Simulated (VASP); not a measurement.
# YRh (Pm-3m) in VASP: single point with PBEsol

Aim: the single point of YRh with PBEsol.

Program: VASP 6.6.1. These are calculated values, not measurements. Logs are shortened: lines on timing, memory, paths and dates and some standing lists are left out, and cuts for length are marked.

## Step 1: The cell of the first run

Symmetry: Pm-3m, No. 221, cubic system. Conventional cell: a = 3.407 Å, b = 3.407 Å, c = 3.407 Å, α = 90.00°, β = 90.00°, γ = 90.00°. Within 3.9 Å of Y (site symmetry m-3m) lie 8 Rh at 2.95 Å and 6 Y at 3.41 Å. Within 3.9 Å of Rh (site symmetry m-3m) lie 8 Y at 2.95 Å and 6 Rh at 3.41 Å.

## Step 2: Single point, PBEsol

Contents of INCAR:

```
PREC     = Accurate       # precision mode
ENCUT    = 520            # plane-wave cutoff, eV
EDIFF    = 1E-6           # SCF threshold, eV
ISMEAR   = 1              # smearing method
SIGMA    = 0.15           # smearing width, eV
LREAL    = F              # projectors in reciprocal space
LASPH    = T              # aspherical terms in the spheres
NELM     = 100            # most SCF steps
ALGO     = Normal         # electronic algorithm
ISIF     = 2              # what is computed and relaxed
LWAVE    = F              # write WAVECAR
LCHARG   = F              # write CHGCAR
GGA      = PS             # functional
NBANDS   = 20             # bands
```

Contents of KPOINTS:

```
Automatic mesh
0
Gamma
  10 10 10
```

Contents of POSCAR:

```
YRh
1.0
    3.4070000000      0.0000000000      0.0000000000
    0.0000000000      3.4070000000      0.0000000000
    0.0000000000      0.0000000000      3.4070000000
Y Rh
1 1
Direct
    0.5000000000      0.5000000000      0.5000000000
    0.0000000000      0.0000000000      0.0000000000
```

Potentials or basis: VASP PAW PBE potentials, release 64 (Y_sv, Rh_pv).

On the command line:

```sh
$ cat potpaw_PBE.64/Y_sv/POTCAR potpaw_PBE.64/Rh_pv/POTCAR > POTCAR
$ mpirun -np 1 vasp_std > vasp.out
```

OUTCAR:

```text
PREC = Accurate
   ENCUT = 520
   EDIFF = 1E-6
   ISMEAR = 1
   LREAL = F
   LASPH = T
   NELM = 100
   ISIF = 2
   GGA = PS

 ion  position               nearest neighbor table
   1  0.500  0.500  0.500-   2 2.95   2 2.95   2 2.95   2 2.95   2 2.95   2 2.95   2 2.95   2 2.95

   2  0.000  0.000  0.000-   1 2.95   1 2.95   1 2.95   1 2.95   1 2.95   1 2.95   1 2.95   1 2.95

  LATTYP: Found a simple cubic cell.
 ALAT       =     3.4070000000

  Lattice vectors:

 A1 = (   3.4070000000,   0.0000000000,   0.0000000000)
 A2 = (   0.0000000000,   3.4070000000,   0.0000000000)
 A3 = (   0.0000000000,   0.0000000000,   3.4070000000)

Analysis of symmetry for initial positions (statically):
=====================================================================
 Subroutine PRICEL returns:
 Original cell was already a primitive cell.

 Routine SETGRP: Setting up the symmetry group for a
 simple cubic supercell.

 Subroutine GETGRP returns: Found 48 space group operations
 (whereof 48 operations were pure point group operations)
 out of a pool of 48 trial point group operations.

The static configuration has the point symmetry O_h .

Analysis of symmetry for dynamics (positions and initial velocities):
=====================================================================
 Subroutine PRICEL returns:
 Original cell was already a primitive cell.

 Routine SETGRP: Setting up the symmetry group for a
 simple cubic supercell.

 Subroutine GETGRP returns: Found 48 space group operations
 (whereof 48 operations were pure point group operations)
 out of a pool of 48 trial point group operations.

The dynamic configuration has the point symmetry O_h .

 Subroutine INISYM returns: Found 48 space group operations
 (whereof 48 operations are pure point group operations),
 and found     1 'primitive' translations

----------------------------------------------------------------------------------------

                                     Primitive cell

  volume of cell :      39.5473

  direct lattice vectors                    reciprocal lattice vectors
     3.407000000  0.000000000  0.000000000     0.293513355  0.000000000  0.000000000
     0.000000000  3.407000000  0.000000000     0.000000000  0.293513355  0.000000000
     0.000000000  0.000000000  3.407000000     0.000000000  0.000000000  0.293513355

  length of vectors
     3.407000000  3.407000000  3.407000000     0.293513355  0.293513355  0.293513355

  position of ions in fractional coordinates (direct lattice)
     0.500000000  0.500000000  0.500000000
     0.000000000  0.000000000  0.000000000

  ion indices of the primitive-cell ions
   primitive index   ion index
                 1           1
                 2           2

----------------------------------------------------------------------------------------

 KPOINTS: Automatic mesh

Automatic generation of k-mesh.
 Grid dimensions read from file:
 generate k-points for:   10   10   10

 Generating k-lattice:

  Cartesian coordinates                     Fractional coordinates (reciprocal lattice)
     0.029351335  0.000000000  0.000000000     0.100000000  0.000000000  0.000000000
     0.000000000  0.029351335  0.000000000     0.000000000  0.100000000  0.000000000
     0.000000000  0.000000000  0.029351335     0.000000000  0.000000000  0.100000000

  Length of vectors
     0.029351335  0.029351335  0.029351335

  Shift w.r.t. Gamma in fractional coordinates (k-lattice)
     0.000000000  0.000000000  0.000000000

 Subroutine IBZKPT returns following result:
 ===========================================

 Found     56 irreducible k-points:

 Following reciprocal coordinates:
            Coordinates               Weight
  0.000000  0.000000  0.000000      1.000000
  0.100000  0.000000  0.000000      6.000000
  0.200000  0.000000  0.000000      6.000000
  0.300000  0.000000  0.000000      6.000000
  0.400000  0.000000  0.000000      6.000000
  0.500000  0.000000  0.000000      3.000000
[... 16 lines left out ...]
  0.200000  0.100000  0.100000     24.000000
  0.300000  0.100000  0.100000     24.000000
 [... further k-points ...]
   k-points           NKPTS =     56   k-points in BZ     NKDIM =     56   number of bands    NBANDS=     20
   number of dos      NEDOS =    301   number of ions     NIONS =      2
   total plane-waves  NPLWV =  21952
   dimension x,y,z NGX =    28 NGY =   28 NGZ =   28
   dimension x,y,z NGXF=    56 NGYF=   56 NGZF=   56
   ions per type =               1   1
   NGX,Y,Z   is equivalent  to a cutoff of  13.66, 13.66, 13.66 a.u.
   NGXF,Y,Z  is equivalent  to a cutoff of  27.33, 27.33, 27.33 a.u.
 SYSTEM =  unknown system
   PREC   = accura    normal or accurate (medium, high low for compatibility)
   ISTART =      0    job   : 0-new  1-cont  2-samecut
   ICHARG =      2    charge: 1-file 2-atom 10-const
   ISPIN  =      1    spin polarized calculation?
   LNONCOLLINEAR =      F non collinear calculations
   LSORBIT =      F    spin-orbit coupling
   LASPH  =      T    aspherical Exc in radial PAW
   ENCUT  =  520.0 eV  38.22 Ry    6.18 a.u.   6.33  6.33  6.33*2*pi/ulx,y,z
   NELM   =    100;   NELMIN=  2; NELMDL= -5     # of ELM steps
   EDIFF  = 0.1E-05   stopping-criterion for ELM
   LREAL  =      F    real-space projection
   EDIFFG = 0.1E-04   stopping-criterion for IOM
   NSW    =      0    number of steps for IOM
   IBRION =     -1    ionic relax: 0-MD 1-quasi-New 2-CG
   NFREE  =      0    steps in history (QN), initial steepest desc. (CG)
   ISIF   =      2    stress and relaxation
   ISYM   =      2    0-nonsym 1-usesym 2-fastsym
   POTIM  = 0.5000    time-step for ionic-motion
   TEBEG  =    0.0;   TEEND  =   0.0 temperature during run
   PSTRESS=    0.0 pullay stress
   NELECT =      26.0000    total number of electrons
   NUPDOWN=      -1.0000    fix difference up-down
   EMIN   =  10.00;   EMAX   =-10.00  energy-range for DOS
   EFERMI =   0.00;   METHOD = LEGACY
   ISMEAR =     1;   SIGMA  =   0.15  broadening in eV -4-tet -1-fermi 0-gaus
   EFERMI_NEDOS =   21; number of points for ismear=-14 and -15
   IALGO  =     38    algorithm
   IMIX   =      4    mixing-type and parameters
     AMIX     =   0.40;   BMIX     =  1.00
     AMIX_MAG =   1.60;   BMIX_MAG =  1.00
  volume/ion in A,a.u.               =      19.77       133.44
  Fermi-wavevector in a.u.,A,eV,Ry     =   1.423510  2.690044 27.570578  2.026380
  Thomas-Fermi vector in A             =   2.544100
   LORBIT       =      0    0 simple, 1 ext, 2 COOP (PROOUT), +10 PAW based schemes
   GGA     = PS    functional components
   LHFCALC =     F    Hartree Fock is set to
   AEXX    =    0.0000 exact exchange contribution
   IVDW    =     0    specifies the selected vdW correction
   LEPSILON=     F    determine dielectric tensor
   LRPA    =     F    only Hartree local field effects (RPA)
 non-spin polarized calculation
 Methfessel and Paxton  Order N= 1 SIGMA  =   0.15
  energy-cutoff  :      520.00
  volume of cell :       39.55
 maximum number of plane-waves:      1082
 NGX is ok and might be reduce to    28
   NGX = 13   NGY = 13   NGZ = 13

 number of electron      26.0000003 magnetization

 Free energy of the ion-electron system (eV)
  ---------------------------------------------------
  ext. energy  EPLUGINS =         0.00000000
  ---------------------------------------------------
  free energy    TOTEN  =       -16.55184535 eV

  energy without entropy =      -16.55036480  energy(sigma->0) =      -16.55135184

 E-fermi :   6.5711     XC(G=0): -11.8428

 val. band max:        6.5684213814   @ k =   0.5000   0.4000   0.2000
 cond. band min:       6.5943470837   @ k =   0.5000   0.3000   0.0000
 fundamental gap:      0.0259257023
 Fermi energy:         6.5711144561

 k-point     1 :       0.0000    0.0000    0.0000
  band No.  band energies     occupation
      1     -39.3155      2.00000
      2     -39.3155      2.00000
      3     -39.3155      2.00000
      4     -35.4537      2.00000
      5     -15.2810      2.00000
      6     -15.2810      2.00000
[... 12 lines left out ...]
     19      14.5147      0.00000
     20      14.5147      0.00000

 k-point     2 :       0.1000    0.0000    0.0000
  band No.  band energies     occupation
      1     -39.3191      2.00000
      2     -39.3152      2.00000
      3     -39.3152      2.00000
      4     -35.4483      2.00000
      5     -15.3378      2.00000
      6     -15.2781      2.00000
[... 12 lines left out ...]
     19      13.9932      0.00000
     20      15.4618      0.00000

 k-point     3 :       0.2000    0.0000    0.0000
  band No.  band energies     occupation
      1     -39.3286      2.00000
      2     -39.3145      2.00000
      3     -39.3145      2.00000
      4     -35.4342      2.00000
      5     -15.4833      2.00000
      6     -15.2704      2.00000
[... 12 lines left out ...]
     19      13.0522      0.00000
     20      17.0818      0.00000

 k-point     4 :       0.3000    0.0000    0.0000
  band No.  band energies     occupation
      1     -39.3403      2.00000
      2     -39.3136      2.00000
      3     -39.3136      2.00000
      4     -35.4167      2.00000
      5     -15.6573      2.00000
      6     -15.2608      2.00000
[... 12 lines left out ...]
     19      12.7081      0.00000
     20      18.8317      0.00000

 k-point     5 :       0.4000    0.0000    0.0000
  band No.  band energies     occupation
      1     -39.3497      2.00000
      2     -39.3128      2.00000
      3     -39.3128      2.00000
      4     -35.4026      2.00000
      5     -15.7937      2.00000
      6     -15.2531      2.00000
[... 12 lines left out ...]
     19      13.1879      0.00000
     20      19.4824      0.00000

 k-point     6 :       0.5000    0.0000    0.0000
  band No.  band energies     occupation
      1     -39.3533      2.00000
      2     -39.3126      2.00000
      3     -39.3126      2.00000
      4     -35.3972      2.00000
      5     -15.8448      2.00000
      6     -15.2501      2.00000
[... 12 lines left out ...]
     19      13.6032      0.00000
     20      19.4139      0.00000

 k-point     7 :       0.1000    0.1000    0.0000
  band No.  band energies     occupation
      1     -39.3194      2.00000
      2     -39.3181      2.00000
      3     -39.3149      2.00000
      4     -35.4431      2.00000
      5     -15.3415      2.00000
      6     -15.3266      2.00000
[... 12 lines left out ...]
     19      14.4149      0.00000
     20      15.3056      0.00000
[... 277 lines left out ...]
 k-point    20 :       0.5000    0.4000    0.0000
  band No.  band energies     occupation
      1     -39.3443      2.00000
      2     -39.3404      2.00000
      3     -39.3103      2.00000
      4     -35.3701      2.00000
      5     -15.7433      2.00000
      6     -15.6883      2.00000
[... 12 lines left out ...]
     19      13.2879      0.00000
     20      16.9312      0.00000

 k-point    21 :       0.5000    0.5000    0.0000
  band No.  band energies     occupation
      1     -39.3434      2.00000
      2     -39.3434      2.00000
      3     -39.3100      2.00000
      4     -35.3673      2.00000
      5     -15.7325      2.00000
      6     -15.7325      2.00000
[... 12 lines left out ...]
     19      13.2923      0.00000
     20      17.1198      0.00000

 k-point    22 :       0.1000    0.1000    0.1000
  band No.  band energies     occupation
      1     -39.3196      2.00000
      2     -39.3178      2.00000
      3     -39.3178      2.00000
      4     -35.4382      2.00000
      5     -15.3432      2.00000
      6     -15.3236      2.00000
[... 12 lines left out ...]
     19      15.3714      0.00000
     20      15.3714      0.00000

 k-point    23 :       0.2000    0.1000    0.1000
  band No.  band energies     occupation
      1     -39.3278      2.00000
      2     -39.3178      2.00000
      3     -39.3171      2.00000
      4     -35.4253      2.00000
      5     -15.4732      2.00000
      6     -15.3226      2.00000
[... 12 lines left out ...]
     19      14.3697      0.00000
     20      16.6136      0.00000

 k-point    24 :       0.3000    0.1000    0.1000
  band No.  band energies     occupation
      1     -39.3390      2.00000
      2     -39.3167      2.00000
      3     -39.3162      2.00000
      4     -35.4093      2.00000
      5     -15.6420      2.00000
      6     -15.3078      2.00000
[... 12 lines left out ...]
     19      13.5662      0.00000
     20      17.6909      0.00000

 [... further k-points ...]

------------------------ aborting loop because EDIFF is reached ----------------------------------------

  FORCE on cell =-STRESS in cart. coord.  units (eV):
  Direction    XX          YY          ZZ          XY          YZ          ZX
  --------------------------------------------------------------------------------------
  -------------------------------------------------------------------------------------
  Total       -0.6679445     -0.6679445     -0.6679445      0.0000000      0.0000000      0.0000000
  in kB      -27.0604210    -27.0604210    -27.0604210      0.0000000      0.0000000      0.0000000
  external PRESSURE =     -27.0604210 kB  Pullay stress =       0.0000000 kB

 VOLUME and BASIS-vectors are now :
 -----------------------------------------------------------------------------
  energy-cutoff  :      520.00
  volume of cell :       39.55
      direct lattice vectors                 reciprocal lattice vectors
     3.407000000  0.000000000  0.000000000     0.293513355  0.000000000  0.000000000
     0.000000000  3.407000000  0.000000000     0.000000000  0.293513355  0.000000000
     0.000000000  0.000000000  3.407000000     0.000000000  0.000000000  0.293513355

 POSITION                                       TOTAL-FORCE (eV/Angst)
 -----------------------------------------------------------------------------------
      1.70350      1.70350      1.70350         0.000000      0.000000      0.000000
      0.00000      0.00000      0.00000         0.000000      0.000000      0.000000
 -----------------------------------------------------------------------------------
    total drift:                               -0.000000      0.000000      0.000000

  FREE ENERGIE OF THE ION-ELECTRON SYSTEM (eV)
  ---------------------------------------------------
  free  energy   TOTEN  =       -16.5518453519 eV

  energy  without entropy=      -16.5503648021  energy(sigma->0) =      -16.55135184
```

It took 50 s on 1 thread of Intel Xeon Platinum 8559C (Emerald Rapids), shared host; peak memory 0.2 GiB.

Results:

* Free energy: -16.5518 eV
* Pressure: -2.7 GPa
* Band gap on the k mesh: zero (bands 13 and 14 overlap by 0.88 eV)

Levels at points of the mesh, in eV from the Fermi level:
| k point | band 9 | band 10 | band 11 | band 12 | band 13 | band 14 | band 15 | band 16 | band 17 | band 18 |
| --- | --- | --- | --- | --- | --- | --- | --- | --- | --- | --- |
| (0.00, 0.00, 0.00) | -3.90 | -3.90 | -1.65 | -1.65 | -1.65 | 2.24 | 2.24 | 5.96 | 5.96 | 5.96 |
| (0.50, 0.00, 0.00) | -2.89 | -2.49 | -1.80 | -1.80 | -1.32 | 0.40 | 0.43 | 2.36 | 2.36 | 5.10 |
| (0.50, 0.50, 0.00) | -3.77 | -2.62 | -2.62 | -0.67 | 0.24 | 1.81 | 1.81 | 2.92 | 5.42 | 5.42 |
| (0.50, 0.50, 0.50) | -2.41 | -2.41 | -1.00 | -1.00 | -1.00 | -0.63 | -0.63 | 4.95 | 6.91 | 6.91 |

Caveat: the PAW data sets were made with another functional, which shifts forces and pressure a little.
